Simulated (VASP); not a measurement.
# SmS: magnetic orders, part 2 of 3

Wanted: the lowest of several collinear orders of SmS. The start is a cell from a database of measured crystal structures.

VASP 6.6.1, plane waves and PAW; the level of theory is named at each step.

Still holding for the runs below: The k-mesh is coarse for a metal. DFT+U on an f shell has many metastable occupations, and no search among them was made.

So far, largest spin moment in the PAW sphere (μB): step 2 (magnetic order, 2 atoms, start order ferro) 5.57.

The database entry behind the starting cell differs from later determinations by our own check (inexact against later determinations), so it need not match the best structure at ambient conditions.

## 3. Magnetic order, 4 atoms, start order antiferro q=(0,0,1/2)

This step: PBE, DFT+U (Sm f 6 eV), spin-polarised, from moments of both signs; plane waves and PAW (Sm, S) (VASP 6.6.1).

System of this step: SmS. The structure is cubic, space group Fm-3m (No. 225). The conventional cell has a = 5.880 Å, b = 5.880 Å, c = 5.880 Å, α = 90.00°, β = 90.00°, γ = 90.00°. Nearest to Sm lie 6 S at 2.94 Å. Nearest to S lie 6 Sm at 2.94 Å. Farther neighbours and most contacts between anions are not listed.

INCAR

```
SYSTEM = SmS
PREC = Accurate
ENCUT = 410
EDIFF = 1E-06
NELM = 150
ISMEAR = -1
SIGMA = 0.1
LREAL = .FALSE.
ALGO = Normal
GGA = PE
NBANDS = 33
ISPIN = 2
MAGMOM = 5 -5 0 0
LDAU = .TRUE.
LDAUTYPE = 2
LDAUL = 3 -1
LDAUU = 6 0
LDAUJ = 0 0
LDAUPRINT = 1
LASPH = .TRUE.
LMAXMIX = 6
AMIX = 0.2
BMIX = 1E-04
AMIX_MAG = 0.8
BMIX_MAG = 1E-04
LORBIT = 11
LWAVE = .FALSE.
LCHARG = .TRUE.
KPAR = 4
```

POSCAR

```
SmS
1.0
    0.0000000000      2.9400000000      2.9400000000
    2.9400000000      0.0000000000      2.9400000000
    5.8800000000      5.8800000000      0.0000000000
Sm S
2 2
Direct
    0.5000000000      0.5000000000      0.2500000000
    0.5000000000      0.5000000000      0.7500000000
    0.0000000000      0.0000000000      0.0000000000
    0.0000000000      0.0000000000      0.5000000000
```

KPOINTS

```
Automatic mesh
0
Gamma
8 8 4
0 0 0
```

Potentials, in the order of the species: Sm and S (PBE family, release 64).

On the command line:

```sh
$ mpirun -np 4 vasp_std
```

Log:

```text
[banner, memory and clock lines left out]
running    4 mpi-ranks, on    1 nodes
 distrk:  each k-point on    1 cores,    4 groups
 distr:  one band on    1 cores,    1 groups

 POSCAR found type information on POSCAR SmS
 POSCAR found :  2 types and       4 ions
 LDA part: xc-table for (Slater+PW92), standard interpolation
|                                                                             |
|           W    W    AA    RRRRR   N    N  II  N    N   GGGG   !!!           |
|           W    W   A  A   R    R  NN   N  II  NN   N  G    G  !!!           |
|           W    W  A    A  R    R  N N  N  II  N N  N  G       !!!           |
|           W WW W  AAAAAA  RRRRR   N  N N  II  N  N N  G  GGG   !            |
|           WW  WW  A    A  R   R   N   NN  II  N   NN  G    G                |
|           W    W  A    A  R    R  N    N  II  N    N   GGGG   !!!           |
|                                                                             |
|     Your reciprocal lattice and k-lattice belong to different lattice       |
|     classes:                                                                |
|                                                                             |
|        The reciprocal lattice is rhombohedral (trigonal),                   |
|        whereas your k-lattice is body-centered cubic.                       |
|                                                                             |
|     Results are often still useful ...                                      |
|                                                                             |

 POSCAR, INCAR and KPOINTS ok, starting setup
 FFT: planning ... GRIDC
 FFT: planning ... GRID_SOFT
 FFT: planning ... GRID
 WAVECAR not read
 entering main loop
       N       E                     dE             d eps       ncg     rms          rms(c)
DAV:   1     0.369849407010E+03    0.36985E+03   -0.13352E+04  6124   0.394E+03
DAV:   2     0.709132800432E+02   -0.29894E+03   -0.26226E+03  6389   0.412E+02
DAV:   3    -0.692088472204E+01   -0.77834E+02   -0.75448E+02  7317   0.219E+02
DAV:   4    -0.170073415381E+02   -0.10086E+02   -0.99841E+01  8669   0.708E+01
DAV:   5    -0.183110074477E+02   -0.13037E+01   -0.12985E+01  8847   0.243E+01    0.445E+01
DAV:   6    -0.293227893844E+02   -0.11012E+02   -0.10723E+01  8590   0.423E+01    0.299E+01
DAV:   7    -0.296143752053E+02   -0.29159E+00   -0.42752E+00  8486   0.432E+01    0.219E+01
DAV:   8    -0.304861342824E+02   -0.87176E+00   -0.24234E+00  9216   0.165E+01    0.168E+01
DAV:   9    -0.310993543003E+02   -0.61322E+00   -0.90324E-01  8144   0.201E+01    0.115E+01
DAV:  10    -0.316038084788E+02   -0.50445E+00   -0.99577E-01  8638   0.262E+01    0.794E+00
DAV:  11    -0.319322330876E+02   -0.32842E+00   -0.92642E-01  8240   0.524E+01    0.703E+00
DAV:  12    -0.320448961800E+02   -0.11266E+00   -0.59118E-01  8428   0.273E+01    0.468E+00
DAV:  13    -0.320887905628E+02   -0.43894E-01   -0.21213E-01  9208   0.139E+01    0.314E+00
DAV:  14    -0.320992687201E+02   -0.10478E-01   -0.64493E-02  8152   0.113E+00    0.361E+00
DAV:  15    -0.321011869784E+02   -0.19183E-02   -0.14157E-02  9104   0.172E+00    0.342E+00
DAV:  16    -0.320965035037E+02    0.46835E-02   -0.76291E-03  9152   0.317E+00    0.393E+00
DAV:  17    -0.320861171495E+02    0.10386E-01   -0.69496E-03  7920   0.502E+00    0.411E+00
DAV:  18    -0.320871390295E+02   -0.10219E-02   -0.40338E-03  7352   0.375E-01    0.379E+00
DAV:  19    -0.320672869190E+02    0.19852E-01   -0.84650E-02  8944   0.656E+00    0.432E+00
DAV:  20    -0.321055672683E+02   -0.38280E-01   -0.94180E-02  8704   0.407E+00    0.220E+00
DAV:  21    -0.321076755195E+02   -0.21083E-02   -0.13444E-02  7400   0.623E+00    0.142E+00
DAV:  22    -0.321106165675E+02   -0.29410E-02   -0.56880E-03  8808   0.367E+00    0.101E+00
DAV:  23    -0.321123210519E+02   -0.17045E-02   -0.59865E-03  8064   0.379E+00    0.517E-01
DAV:  24    -0.321133817859E+02   -0.10607E-02   -0.31317E-03  9240   0.154E+00    0.486E-01
DAV:  25    -0.321140893923E+02   -0.70761E-03   -0.11395E-03  9016   0.103E+00    0.504E-01
DAV:  26    -0.321141122663E+02   -0.22874E-04   -0.56624E-04  8920   0.763E-01    0.513E-01
DAV:  27    -0.321142952202E+02   -0.18295E-03   -0.27457E-04  9152   0.293E-01    0.422E-01
DAV:  28    -0.321143010876E+02   -0.58674E-05   -0.20006E-04  8320   0.437E-02    0.467E-01
DAV:  29    -0.321143761832E+02   -0.75096E-04   -0.36125E-05  8936   0.209E-01    0.457E-01
DAV:  30    -0.321144503271E+02   -0.74144E-04   -0.74308E-06  5088   0.110E-01    0.476E-01
[...]
DAV:  36    -0.321179978655E+02   -0.36264E-03   -0.14378E-04  8732   0.107E+00    0.660E-01
DAV:  37    -0.321185915839E+02   -0.59372E-03   -0.61107E-04  8678   0.241E+00    0.762E-01
DAV:  38    -0.321188760119E+02   -0.28443E-03   -0.43368E-04  9216   0.125E+00    0.782E-01
DAV:  39    -0.321190438637E+02   -0.16785E-03   -0.24312E-04  9240   0.841E-01    0.826E-01
DAV:  40    -0.321191448921E+02   -0.10103E-03   -0.12996E-04  9054   0.881E-01    0.875E-01
DAV:  41    -0.321191973268E+02   -0.52435E-04   -0.13341E-04  9184   0.601E-01    0.922E-01
DAV:  42    -0.321192271567E+02   -0.29830E-04   -0.71957E-05  8880   0.216E-01    0.951E-01
DAV:  43    -0.321192420821E+02   -0.14925E-04   -0.39379E-05  7496   0.884E-02    0.960E-01
DAV:  44    -0.321192529770E+02   -0.10895E-04   -0.10171E-05  4800   0.281E-01    0.973E-01
DAV:  45    -0.321192602986E+02   -0.73216E-05   -0.55568E-06  5326   0.942E-02    0.973E-01
DAV:  46    -0.321192673510E+02   -0.70524E-05   -0.35947E-05  7208   0.555E-02    0.987E-01
DAV:  47    -0.321192664684E+02    0.88260E-06   -0.52066E-07  3488   0.380E-02
   1 F= -.32119266E+02 E0= -.32007570E+02  d E =-.223392E+00  mag=    -0.0000
```

Elapsed: 2.6 min, on 4 MPI ranks of AMD EPYC 9R45, shared host; peak memory 1.3 GiB.

From OUTCAR (step 3):

```text
  LATTYP: Found a trigonal (rhomboedric) cell.
 ALAT       =     7.2014998438
 COS(alpha) =     0.8333333333

 Subroutine GETGRP returns: Found 12 space group operations
 (whereof 12 operations were pure point group operations)

The static configuration has the point symmetry D_3d.

 Found     35 irreducible k-points:

   k-points           NKPTS =     35   k-points in BZ     NKDIM =     35   number of bands    NBANDS=     33

   dimension x,y,z NGX =    28 NGY =   28 NGZ =   56
   dimension x,y,z NGXF=    56 NGYF=   56 NGZF=  112

   ENCUT  =  410.0 eV  30.13 Ry    5.49 a.u.   6.86  6.86 13.73*2*pi/ulx,y,z

   NELECT =      44.0000    total number of electrons

atom =   1  type =  1  l = 3

 onsite density matrix

spin component  1

  0.6799 -0.0005 -0.2049  0.1108  0.0922  0.1058 -0.2528
 -0.0005  0.9840 -0.0004 -0.0007 -0.0004  0.0000  0.0005
 -0.2049 -0.0004  0.7857  0.2361 -0.0401  0.0573 -0.0922
  0.1108 -0.0007  0.2361  0.5212  0.2361 -0.0000 -0.1108
  0.0922 -0.0004 -0.0401  0.2361  0.7857 -0.0573  0.2049
  0.1058  0.0000  0.0573 -0.0000 -0.0573  0.9444  0.1058
 -0.2528  0.0005 -0.0922 -0.1108  0.2049  0.1058  0.6799

spin component  2

  0.0030 -0.0001  0.0012  0.0000 -0.0000 -0.0001 -0.0001
 -0.0001  0.0005 -0.0001 -0.0001 -0.0001  0.0000  0.0001
  0.0012 -0.0001  0.0023  0.0000  0.0001  0.0001  0.0000
  0.0000 -0.0001  0.0000  0.0039  0.0000 -0.0000 -0.0000
 -0.0000 -0.0001  0.0001  0.0000  0.0023 -0.0001 -0.0012
 -0.0001  0.0000  0.0001 -0.0000 -0.0001  0.0014 -0.0001
 -0.0001  0.0001  0.0000 -0.0000 -0.0012 -0.0001  0.0030

 occupancies and eigenvectors

  o =  0.0005  v =  0.0000  0.0000  0.0000  0.0000  0.0000  0.0000  0.0000 -0.0262 -0.9983 -0.0203 -0.0332 -0.0203 -0.0000  0.0262      0.0000  0.0000  0.0000  0.0000  0.0000  0.0000  0.0000  0.0000  0.0000  0.0000  0.0000  0.0000  0.0000  0.0000
  o =  0.0011  v =  0.0000  0.0000  0.0000  0.0000  0.0000  0.0000  0.0000 -0.3536  0.0000  0.4564  0.0000 -0.4564 -0.5774 -0.3536      0.0000  0.0000  0.0000  0.0000  0.0000  0.0000  0.0000  0.0000  0.0000  0.0000  0.0000  0.0000  0.0000  0.0000
  o =  0.0015  v =  0.0000  0.0000  0.0000  0.0000  0.0000  0.0000  0.0000 -0.4855 -0.0000  0.6283  0.0027  0.1814  0.5618  0.1451      0.0000  0.0000  0.0000  0.0000  0.0000  0.0000  0.0000  0.0000  0.0000  0.0000  0.0000  0.0000  0.0000  0.0000
  o =  0.0015  v =  0.0000  0.0000  0.0000  0.0000  0.0000  0.0000  0.0000  0.1194  0.0000 -0.1482 -0.0026 -0.6195  0.5925 -0.4785      0.0000  0.0000  0.0000  0.0000  0.0000  0.0000  0.0000  0.0000  0.0000  0.0000  0.0000  0.0000  0.0000  0.0000
  o =  0.0039  v =  0.0000  0.0000  0.0000  0.0000  0.0000  0.0000  0.0000 -0.6422 -0.0000 -0.4979  0.4755  0.2037  0.0031 -0.2686      0.0000  0.0000  0.0000  0.0000  0.0000  0.0000  0.0000  0.0000  0.0000  0.0000  0.0000  0.0000  0.0000  0.0000
  o =  0.0039  v =  0.0000  0.0000  0.0000  0.0000  0.0000  0.0000  0.0000  0.0655  0.0000  0.0460  0.6637 -0.4566 -0.0022  0.5870      0.0000  0.0000  0.0000  0.0000  0.0000  0.0000  0.0000  0.0000  0.0000  0.0000  0.0000  0.0000  0.0000  0.0000
  o =  0.0040  v =  0.0000  0.0000  0.0000  0.0000  0.0000  0.0000  0.0000  0.4557 -0.0575  0.3530  0.5764  0.3530 -0.0000 -0.4557      0.0000  0.0000  0.0000  0.0000  0.0000  0.0000  0.0000  0.0000  0.0000  0.0000  0.0000  0.0000  0.0000  0.0000
  o =  0.2283  v =  0.5988  0.0000  0.4973 -0.4665 -0.0230 -0.1857  0.3761  0.0000  0.0000  0.0000  0.0000  0.0000  0.0000  0.0000      0.0000  0.0000  0.0000  0.0000  0.0000  0.0000  0.0000  0.0000  0.0000  0.0000  0.0000  0.0000  0.0000  0.0000
  o =  0.2283  v = -0.2115 -0.0000  0.1268 -0.6289  0.5127  0.1378 -0.5117  0.0000  0.0000  0.0000  0.0000  0.0000  0.0000  0.0000      0.0000  0.0000  0.0000  0.0000  0.0000  0.0000  0.0000  0.0000  0.0000  0.0000  0.0000  0.0000  0.0000  0.0000
  o =  0.9834  v = -0.3536 -0.0000  0.4564 -0.0000 -0.4564 -0.5774 -0.3536  0.0000  0.0000  0.0000  0.0000  0.0000  0.0000  0.0000      0.0000  0.0000  0.0000  0.0000  0.0000  0.0000  0.0000  0.0000  0.0000  0.0000  0.0000  0.0000  0.0000  0.0000
  o =  0.9834  v = -0.2132 -0.8843 -0.1651 -0.2696 -0.1651  0.0000  0.2132  0.0000  0.0000  0.0000  0.0000  0.0000  0.0000  0.0000      0.0000  0.0000  0.0000  0.0000  0.0000  0.0000  0.0000  0.0000  0.0000  0.0000  0.0000  0.0000  0.0000  0.0000
  o =  0.9856  v =  0.1698  0.0000 -0.5077 -0.0409  0.3430 -0.7707 -0.0095  0.0000  0.0000  0.0000  0.0000  0.0000  0.0000  0.0000      0.0000  0.0000  0.0000  0.0000  0.0000  0.0000  0.0000  0.0000  0.0000  0.0000  0.0000  0.0000  0.0000  0.0000
  o =  0.9856  v =  0.4843 -0.0000 -0.3815 -0.2276 -0.5344  0.1385 -0.5131  0.0000  0.0000  0.0000  0.0000  0.0000  0.0000  0.0000      0.0000  0.0000  0.0000  0.0000  0.0000  0.0000  0.0000  0.0000  0.0000  0.0000  0.0000  0.0000  0.0000  0.0000
  o =  0.9862  v =  0.4036 -0.4670  0.3126  0.5105  0.3126 -0.0000 -0.4036  0.0000  0.0000  0.0000  0.0000  0.0000  0.0000  0.0000      0.0000  0.0000  0.0000  0.0000  0.0000  0.0000  0.0000  0.0000  0.0000  0.0000  0.0000  0.0000  0.0000  0.0000

atom =   2  type =  1  l = 3

 onsite density matrix

spin component  1

spin component  2

 occupancies and eigenvectors

[...]
o =  0.0039  v = -0.2244  0.0000 -0.1783  0.8054 -0.3200 -0.0006  0.4084  0.0000  0.0000  0.0000  0.0000  0.0000  0.0000  0.0000      0.0000  0.0000  0.0000  0.0000  0.0000  0.0000  0.0000  0.0000  0.0000  0.0000  0.0000  0.0000  0.0000  0.0000
  o =  0.0040  v = -0.4557  0.0575 -0.3530 -0.5764 -0.3530  0.0000  0.4557  0.0000  0.0000  0.0000  0.0000  0.0000  0.0000  0.0000      0.0000  0.0000  0.0000  0.0000  0.0000  0.0000  0.0000  0.0000  0.0000  0.0000  0.0000  0.0000  0.0000  0.0000
  o =  0.2283  v =  0.0000  0.0000  0.0000  0.0000  0.0000  0.0000  0.0000  0.6287  0.0000  0.3821 -0.1224 -0.2577 -0.2284  0.5703      0.0000  0.0000  0.0000  0.0000  0.0000  0.0000  0.0000  0.0000  0.0000  0.0000  0.0000  0.0000  0.0000  0.0000
  o =  0.2283  v =  0.0000  0.0000  0.0000  0.0000  0.0000  0.0000  0.0000 -0.0898 -0.0000 -0.3426  0.7735 -0.4438 -0.0361  0.2795      0.0000  0.0000  0.0000  0.0000  0.0000  0.0000  0.0000  0.0000  0.0000  0.0000  0.0000  0.0000  0.0000  0.0000
  o =  0.9834  v =  0.0000  0.0000  0.0000  0.0000  0.0000  0.0000  0.0000 -0.3536 -0.0000  0.4564 -0.0000 -0.4564 -0.5774 -0.3536      0.0000  0.0000  0.0000  0.0000  0.0000  0.0000  0.0000  0.0000  0.0000  0.0000  0.0000  0.0000  0.0000  0.0000
  o =  0.9834  v =  0.0000  0.0000  0.0000  0.0000  0.0000  0.0000  0.0000 -0.2132 -0.8843 -0.1651 -0.2696 -0.1651  0.0000  0.2132      0.0000  0.0000  0.0000  0.0000  0.0000  0.0000  0.0000  0.0000  0.0000  0.0000  0.0000  0.0000  0.0000  0.0000
  o =  0.9856  v =  0.0000  0.0000  0.0000  0.0000  0.0000  0.0000  0.0000  0.0061 -0.0000 -0.3591  0.0340  0.4959 -0.7746  0.1551      0.0000  0.0000  0.0000  0.0000  0.0000  0.0000  0.0000  0.0000  0.0000  0.0000  0.0000  0.0000  0.0000  0.0000
  o =  0.9856  v =  0.0000  0.0000  0.0000  0.0000  0.0000  0.0000  0.0000 -0.5132 -0.0000  0.5238  0.2287  0.3967  0.1151  0.4892      0.0000  0.0000  0.0000  0.0000  0.0000  0.0000  0.0000  0.0000  0.0000  0.0000  0.0000  0.0000  0.0000  0.0000
  o =  0.9862  v =  0.0000  0.0000  0.0000  0.0000  0.0000  0.0000  0.0000  0.4036 -0.4670  0.3126  0.5105  0.3126  0.0000 -0.4036      0.0000  0.0000  0.0000  0.0000  0.0000  0.0000  0.0000  0.0000  0.0000  0.0000  0.0000  0.0000  0.0000  0.0000

 E-fermi :   5.2014

 spin component 1
 k-point     1 :       0.0000    0.0000    0.0000
  band No.  band energies     occupation
    ...
     17       0.9442      1.00000
     18       1.0404      1.00000
     19       2.0379      1.00000
     20       2.0379      1.00000
     21       2.3515      1.00000
     22       5.5345      0.03452
     23       5.5348      0.03442
     24       5.7360      0.00475
     25       5.7842      0.00294
     26       5.7842      0.00293
    ...

 k-point     2 :       0.1250    0.0000    0.0000
  band No.  band energies     occupation
    ...
     17       0.9406      1.00000
     18       1.0735      1.00000
     19       1.4795      1.00000
     20       1.7669      1.00000
     21       2.0298      1.00000
     22       5.3839      0.13887
     23       5.4496      0.07715
     24       5.8831      0.00109
     25       5.9995      0.00034
     26       6.0893      0.00014
    ...

 k-point     3 :       0.2500    0.0000    0.0000
  band No.  band energies     occupation
    ...
     17       0.9159      1.00000
     18       0.9821      1.00000
     19       1.2474      1.00000
     20       1.2788      1.00000
     21       1.4749      1.00000
     22       5.2918      0.28834
     23       5.3769      0.14746
     24       5.4103      0.11017
     25       6.2478      0.00003
     26       6.8119      0.00000
    ...

 k-point     4 :       0.3750    0.0000    0.0000
  band No.  band energies     occupation
    ...
     18       0.8937      1.00000
     19       1.0626      1.00000
     20       1.4767      1.00000
     21       1.6056      1.00000
     22       4.3091      0.99987
     23       5.2852      0.30209
     24       5.4223      0.09896
     25       6.8755      0.00000
     26       7.7941      0.00000
     27       7.8020      0.00000
    ...

  Total       -2.0646337     -2.0646337     -2.0646337      0.1822259     -0.1822259     -0.1822259
  in kB      -32.5425527    -32.5425527    -32.5425527      2.8722268     -2.8722268     -2.8722268
  external PRESSURE =     -32.5425527 kB  Pullay stress =       0.0000000 kB

  energy-cutoff  :      410.00
  volume of cell :      101.65
      direct lattice vectors                 reciprocal lattice vectors
     0.000000000  2.940000000  2.940000000    -0.170068027  0.170068027  0.170068027
     2.940000000  0.000000000  2.940000000     0.170068027 -0.170068027  0.170068027
     5.880000000  5.880000000  0.000000000     0.085034014  0.085034014 -0.085034014

 POSITION                                       TOTAL-FORCE (eV/Angst)
 -----------------------------------------------------------------------------------
      2.94000      2.94000      2.94000        -0.000000     -0.000000      0.000000
      5.88000      5.88000      2.94000        -0.000000     -0.000000     -0.000000
      0.00000      0.00000      0.00000         0.000000      0.000000     -0.000000
      2.94000      2.94000      0.00000         0.000000      0.000000     -0.000000
 -----------------------------------------------------------------------------------
    total drift:                                0.000000      0.000000      0.000000

  FREE ENERGIE OF THE ION-ELECTRON SYSTEM (eV)
  ---------------------------------------------------
  free  energy   TOTEN  =       -32.1192664684 eV

  energy  without entropy=      -31.8958744271  energy(sigma->0) =      -32.00757045

 total charge
# of ion       s       p       d       f       tot
--------------------------------------------------
    1        2.021   5.658   0.449   5.389  13.517
    2        2.021   5.658   0.449   5.389  13.517
    3        1.316   2.430   0.000   0.000   3.746
    4        1.316   2.430   0.000   0.000   3.746
--------------------------------------------------
tot          6.674  16.175   0.898  10.779  34.527

 magnetization (x)
# of ion       s       p       d       f       tot
--------------------------------------------------
    1       -0.019  -0.095   0.095   5.357   5.338
    2        0.019   0.095  -0.095  -5.357  -5.338
    3        0.000   0.000   0.000   0.000   0.000
    4        0.000   0.000   0.000   0.000   0.000
--------------------------------------------------
tot          0.000   0.000   0.000   0.000   0.000

[... 6 further parts left out ...]
```

The magnetic state follows from one typed start and may not be the lowest.

This step gave:

```yaml
electronic_cycles: 47
electrons: 44
free_energy_toten: -32.12 eV
energy_at_zero_smearing: -32.01 eV
fermi_energy: 5.201 eV
```

Spin moment in the PAW sphere by atom:

```
atom  spin moment in the PAW sphere (μB)
 Sm1                                5.34
 Sm2                               -5.34
  S3                                0.00
  S4                                0.00
```

Spin density in the ac plane at fractional y = 0.000, with atoms of S within 0.2 Å of it.

Values in units of 1e-2 e/Å³, 24 rows by 14 columns, each cell a mean:
```
 0.8  0.7  0.4  0.1 -0.1 -0.1 -0.2 -0.2 -0.2 -0.2 -0.1 -0.1  0.2  0.5
 1.1  1.4  0.9  0.4 -0.1 -0.2 -0.3 -0.4 -0.4 -0.4 -0.3 -0.2  0.0  0.4
 0.5  0.9  0.8  0.4 -0.1 -0.3 -0.4 -0.5 -0.6 -0.6 -0.5 -0.4 -0.2  0.0
-0.1  0.1  0.2  0.1 -0.1 -0.3 -0.5 -0.6 -0.7 -0.7 -0.7 -0.6 -0.4 -0.3
-0.4 -0.3 -0.2 -0.2 -0.3 -0.3 -0.4 -0.6 -0.7 -0.7 -0.7 -0.7 -0.6 -0.5
-0.5 -0.5 -0.5 -0.5 -0.5 -0.6 -0.5 -0.5 -0.6 -0.6 -0.6 -0.6 -0.6 -0.5
-0.5 -0.5 -0.6 -0.7 -0.7 -0.7 -0.6 -0.5 -0.4 -0.4 -0.4 -0.3 -0.4 -0.4
-0.3 -0.4 -0.6 -0.7 -0.7 -0.8 -0.7 -0.6 -0.4 -0.3 -0.1  0.0  0.0 -0.2
 0.1 -0.2 -0.4 -0.5 -0.6 -0.7 -0.6 -0.5 -0.4 -0.2  0.1  0.4  0.6  0.5
 0.7  0.2 -0.2 -0.3 -0.4 -0.5 -0.5 -0.4 -0.3 -0.2  0.1  0.6  1.2  1.3
 0.9  0.4  0.0 -0.2 -0.2 -0.3 -0.3 -0.3 -0.2 -0.2  0.0  0.3  0.9  1.1
 0.2  0.1  0.0  0.0  0.0  0.0 -0.1 -0.1  0.0  0.0  0.0  0.0  0.1  0.2
-0.8 -0.7 -0.4 -0.1  0.1  0.1  0.2  0.2  0.2  0.2  0.1  0.1 -0.2 -0.5
-1.1 -1.4 -0.9 -0.4  0.1  0.2  0.3  0.4  0.4  0.4  0.3  0.2  0.0 -0.4
-0.5 -0.9 -0.8 -0.4  0.1  0.3  0.4  0.5  0.6  0.6  0.5  0.4  0.2  0.0
 0.1 -0.1 -0.2 -0.1  0.1  0.3  0.5  0.6  0.7  0.7  0.7  0.6  0.4  0.3
 0.4  0.3  0.2  0.2  0.3  0.3  0.4  0.6  0.7  0.7  0.7  0.7  0.6  0.5
 0.5  0.5  0.5  0.5  0.5  0.6  0.5  0.5  0.6  0.6  0.6  0.6  0.6  0.5
 0.5  0.5  0.6  0.7  0.7  0.7  0.6  0.5  0.4  0.4  0.4  0.3  0.4  0.4
 0.3  0.4  0.6  0.7  0.7  0.8  0.7  0.6  0.4  0.3  0.1  0.0  0.0  0.2
-0.1  0.2  0.4  0.5  0.6  0.7  0.6  0.5  0.4  0.2 -0.1 -0.4 -0.6 -0.5
-0.7 -0.2  0.2  0.3  0.4  0.5  0.5  0.4  0.3  0.2 -0.1 -0.6 -1.2 -1.3
-0.9 -0.4  0.0  0.2  0.2  0.3  0.3  0.3  0.2  0.2  0.0 -0.3 -0.9 -1.1
-0.2 -0.1  0.0  0.0  0.0  0.0  0.1  0.1  0.0  0.0  0.0  0.0 -0.1 -0.2
```
Columns run along a (4.2 Å), rows up along c (8.3 Å). Atoms in or near the plane, at fractional coordinates: S at (0.00, 0.00), S at (0.00, 0.50).

(Continued in part 3 of 3.)

[Lines on the potential files, build, host, timing and source positions are cut from VASP's logs without a mark.]

[Logs are printed without paths, hosts, clocks, repeated set-up lines and the standing remarks that a program may print on its own settings, such as how far it seeks lower states.]

[Hosts, paths, dates, database ids (printed as entryN), source tags and the programs' standing remarks are cut or masked in the printed files.]

[Runs that stopped without an error message from VASP are left out.]

[In band tables of VASP the shares of atoms and orbitals are scaled to a sum of 1 inside the atoms' spheres.]
